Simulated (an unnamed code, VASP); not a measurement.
# Sc (hcp): VASP beside the unnamed code

Wanted: the spread between two codes on one cell, functional and k mesh. The cell is taken from a series of runs on this material, whose earlier steps may have relaxed, scaled, displaced or heated it; both programs get it as it stands.

Calculated with the unnamed code; plane waves, with VASP 6.6.1 beside it; HSE06.

**1. The starting structure**

It takes space group P6_3/mmc (No. 194, hexagonal). Conventional cell: a = 3.321 Å, b = 3.321 Å, c = 5.166 Å, α = 90.00°, β = 90.00°, γ = 120.00°. Nearest to Sc lie 12 Sc at 3.22 to 3.32 Å.

Structure file:

```xyz
2
Lattice="3.3206 0.0000 0.0000 -1.6603 2.8757 0.0000 0.0000 0.0000 5.1659" Properties=species:S:1:pos:R:3 pbc="T T T"
Sc    0.0000    1.9171    1.2915
Sc    1.6603    0.9586    3.8744
```

**2. VASP: single point, HSE06**

A single point takes one fixed geometry, so differences don't come from the geometry; what else differs is listed under the comparison.

Lines of VASP's logs that name or quote its potential files are left out.

The run reads the wave functions of an earlier VASP run, which isn't shown here.

INCAR

```
SYSTEM = Sc
PREC = Accurate
ENCUT = 400
EDIFF = 1E-06
NELM = 100
ISMEAR = -1
SIGMA = 0.05
LREAL = .FALSE.
ALGO = Normal
LHFCALC = .TRUE.
AEXX = 0.25
GGA = PE
HFSCREEN = 0.208
LASPH = .TRUE.
NBANDS = 17
PRECFOCK = Fast
LORBIT = 11
LWAVE = .FALSE.
LCHARG = .FALSE.
KPAR = 8
ISIF = 2
```

POSCAR

```
Sc
1.0
    3.3205719673      0.0000000000      0.0000000000
   -1.6602859836      2.8756996787      0.0000000000
    0.0000000000      0.0000000000      5.1658677082
Sc
2
Direct
    0.3333333333      0.6666666667      0.2500000000
    0.6666666667      0.3333333333      0.7500000000
```

KPOINTS

```
Automatic mesh
0
Gamma
8 8 5
0 0 0
```

Potentials, in the order of the species: Sc_sv (PBE family, release 64).

Started as:

```console
> mpirun -np 8 vasp_std
```

Numbers of over 12 decimals in the logs are rounded to 6 here.

Output:

```text
[banner, memory and clock lines left out]
running    8 mpi-ranks, on    1 nodes
 distrk:  each k-point on    1 cores,    8 groups
 distr:  one band on    1 cores,    1 groups

 POSCAR found type information on POSCAR Sc
 POSCAR found :  1 types and       2 ions
|                                                                             |
|           W    W    AA    RRRRR   N    N  II  N    N   GGGG   !!!           |
|           W    W   A  A   R    R  NN   N  II  NN   N  G    G  !!!           |
|           W    W  A    A  R    R  N N  N  II  N N  N  G       !!!           |
|           W WW W  AAAAAA  RRRRR   N  N N  II  N  N N  G  GGG   !            |
|           WW  WW  A    A  R   R   N   NN  II  N   NN  G    G                |
|           W    W  A    A  R    R  N    N  II  N    N   GGGG   !!!           |
|                                                                             |
|     For optimal performance we recommend to set                             |
|       NCORE = 2 up to number-of-cores-per-socket                            |
|     NCORE specifies how many cores store one orbital (NPAR=cpu/NCORE).      |
|     This setting can greatly improve the performance of VASP for DFT.       |
|     The default, NCORE=1 might be grossly inefficient on modern             |
|     multi-core architectures or massively parallel machines. Do your        |
|     Unfortunately you need to use the default for GW and RPA                |
|     calculations (for HF NCORE is supported but not extensively tested      |
|     yet).                                                                   |
|                                                                             |

 LDA part: xc-table for (Slater+PW92), standard interpolation
 found WAVECAR, reading the header
 POSCAR, INCAR and KPOINTS ok, starting setup
 FFT: planning ... GRIDC
 FFT: planning ... GRID_SOFT
 FFT: planning ... GRID
 reading WAVECAR
 the WAVECAR file was read successfully
 initial charge from wavefunction
 entering main loop
       N       E                     dE             d eps       ncg     rms          rms(c)
DAV:   1    -0.148750247717E+02   -0.14875E+02   -0.19545E+00  1271   0.115E+01    0.199E+00
DAV:   2    -0.148722839670E+02    0.27408E-02   -0.68703E-02  1333   0.298E+00    0.106E+00
DAV:   3    -0.148553976767E+02    0.16886E-01   -0.32229E-02  1310   0.229E+00    0.440E-01
DAV:   4    -0.148530934238E+02    0.23043E-02   -0.90251E-03  1317   0.101E+00    0.197E-01
DAV:   5    -0.148528158988E+02    0.27753E-03   -0.14680E-03  1598   0.331E-01    0.107E-01
DAV:   6    -0.148527152705E+02    0.10063E-03   -0.21269E-04  1455   0.107E-01    0.607E-02
DAV:   7    -0.148526810014E+02    0.34269E-04   -0.47539E-05  1709   0.647E-02    0.351E-02
DAV:   8    -0.148526720566E+02    0.89448E-05   -0.11700E-05  1637   0.332E-02    0.206E-02
DAV:   9    -0.148526703952E+02    0.16614E-05   -0.29393E-06  1105   0.180E-02    0.124E-02
DAV:  10    -0.148526704427E+02   -0.47531E-07   -0.12140E-06   832   0.155E-02
   1 F= -.14852670E+02 E0= -.14838459E+02  d E =-.284224E-01
```

Hardware: 8 MPI ranks of AMD EPYC 7R43 (Zen 3), shared host.

OUTCAR, selected parts (step 2):

```text
ion  position               nearest neighbor table
   1  0.333  0.667  0.250-   2 3.22   2 3.22   2 3.22   2 3.22   2 3.22   2 3.22
   2  0.667  0.333  0.750-   1 3.22   1 3.22   1 3.22   1 3.22   1 3.22   1 3.22

  LATTYP: Found a hexagonal cell.
 ALAT       =     3.3205719673
 C/A-ratio  =     1.5557162317

 Subroutine GETGRP returns: Found 24 space group operations
 (whereof 12 operations were pure point group operations)

The static configuration has the point symmetry D_3d.
 The point group associated with its full space group is D_6h.

 Found     30 irreducible k-points:

   k-points           NKPTS =     30   k-points in BZ     NKDIM =    320   number of bands    NBANDS=     17

   dimension x,y,z NGX =    24 NGY =   24 NGZ =   36
   dimension x,y,z NGXF=    48 NGYF=   48 NGZF=   72

   ENCUT  =  400.0 eV  29.40 Ry    5.42 a.u.   5.42  5.42  8.42*2*pi/ulx,y,z

   NELECT =      22.0000    total number of electrons

 k-points in reciprocal lattice and weights: Automatic mesh
   0.00000000  0.00000000  0.00000000       0.003
   0.12500000  0.00000000  0.00000000       0.019
   0.25000000  0.00000000  0.00000000       0.019
   0.37500000  0.00000000  0.00000000       0.019
   0.50000000  0.00000000  0.00000000       0.009
   0.12500000  0.12500000  0.00000000       0.019
   0.25000000  0.12500000  0.00000000       0.038
   0.37500000  0.12500000  0.00000000       0.038
   0.25000000  0.25000000  0.00000000       0.019
[...]
0.25000000  0.25000000  0.40000000       0.038
   0.37500000  0.25000000  0.40000000       0.038

  exchange ACFDT corr.  =         0.00000000  see jH, gK, PRB 81, 115126

 average (electrostatic) potential at core
       1 -42.4083       2 -42.4083

 E-fermi :   3.7735

 k-point     1 :       0.0000    0.0000    0.0000
  band No.  band energies     occupation
    ...
      6     -26.9382      2.00000
      7     -26.9382      2.00000
      8     -26.9104      2.00000
      9      -2.4976      2.00000
     10       1.8668      2.00000
     11       4.1082      0.00247
     12       6.0900      0.00000
     13       6.0900      0.00000
     14       6.4011      0.00000
     15       6.6005      0.00000
    ...

 k-point     2 :       0.1250    0.0000    0.0000
  band No.  band energies     occupation
    ...
      6     -26.9807      2.00000
      7     -26.9427      2.00000
      8     -26.9202      2.00000
      9      -2.1154      2.00000
     10       2.1710      2.00000
     11       3.8781      0.21982
     12       5.5018      0.00000
     13       6.3357      0.00000
     14       6.3491      0.00000
     15       6.6218      0.00000
    ...

 k-point     3 :       0.2500    0.0000    0.0000
  band No.  band energies     occupation
    ...
      7     -26.9554      2.00000
      8     -26.9495      2.00000
      9      -1.0457      2.00000
     10       2.8317      2.00000
     11       3.4390      1.99752
     12       4.5454      0.00000
     13       5.9124      0.00000
     14       6.1168      0.00000
     15       6.2461      0.00000
     16       7.0728      0.00000
    ...

  Total        0.4295860      0.4295860      0.5603186      0.0000000      0.0000000      0.0000000
  in kB       13.9527894     13.9527894     18.1989336      0.0000000      0.0000000      0.0000000
  external PRESSURE =      15.3681708 kB  Pullay stress =       0.0000000 kB

  energy-cutoff  :      400.00
  volume of cell :       49.33
      direct lattice vectors                 reciprocal lattice vectors
     3.320571967  0.000000000  0.000000000     0.301152937  0.173870729  0.000000000
    -1.660285984  2.875699679  0.000000000     0.000000000  0.347741458  0.000000000
     0.000000000  0.000000000  5.165867708     0.000000000  0.000000000  0.193578321

 POSITION                                       TOTAL-FORCE (eV/Angst)
 -----------------------------------------------------------------------------------
     -0.00000      1.91713      1.29147         0.000000     -0.000000      0.000000
      1.66029      0.95857      3.87440        -0.000000      0.000000     -0.000000
 -----------------------------------------------------------------------------------
    total drift:                                0.000001     -0.000000      0.000000

  FREE ENERGIE OF THE ION-ELECTRON SYSTEM (eV)
  ---------------------------------------------------
  free  energy   TOTEN  =       -14.8526704427 eV

  energy  without entropy=      -14.8242480754  energy(sigma->0) =      -14.83845926

 total charge
# of ion       s       p       d       tot
------------------------------------------
    1        2.276   6.136   0.883   9.295
    2        2.276   6.136   0.883   9.295
--------------------------------------------------
tot          4.552  12.272   1.766  18.589

[... 3 further parts left out ...]
```

The k-mesh is coarse for a metal.

The run ends at a pressure of 1.54 GPa.

(Part 1 of 2 ends here.)

[Lines on the potential files, build, host, timing and source positions are cut from VASP's logs without a mark.]

[Logs are printed without paths, hosts, clocks, repeated set-up lines and the standing remarks that a program may print on its own settings, such as how far it seeks lower states.]

[Hosts, paths, dates, database ids (printed as entryN), source tags and the programs' standing remarks are cut or masked in the printed files.]

[VASP runs that did not converge can be left out without a line of their own.]
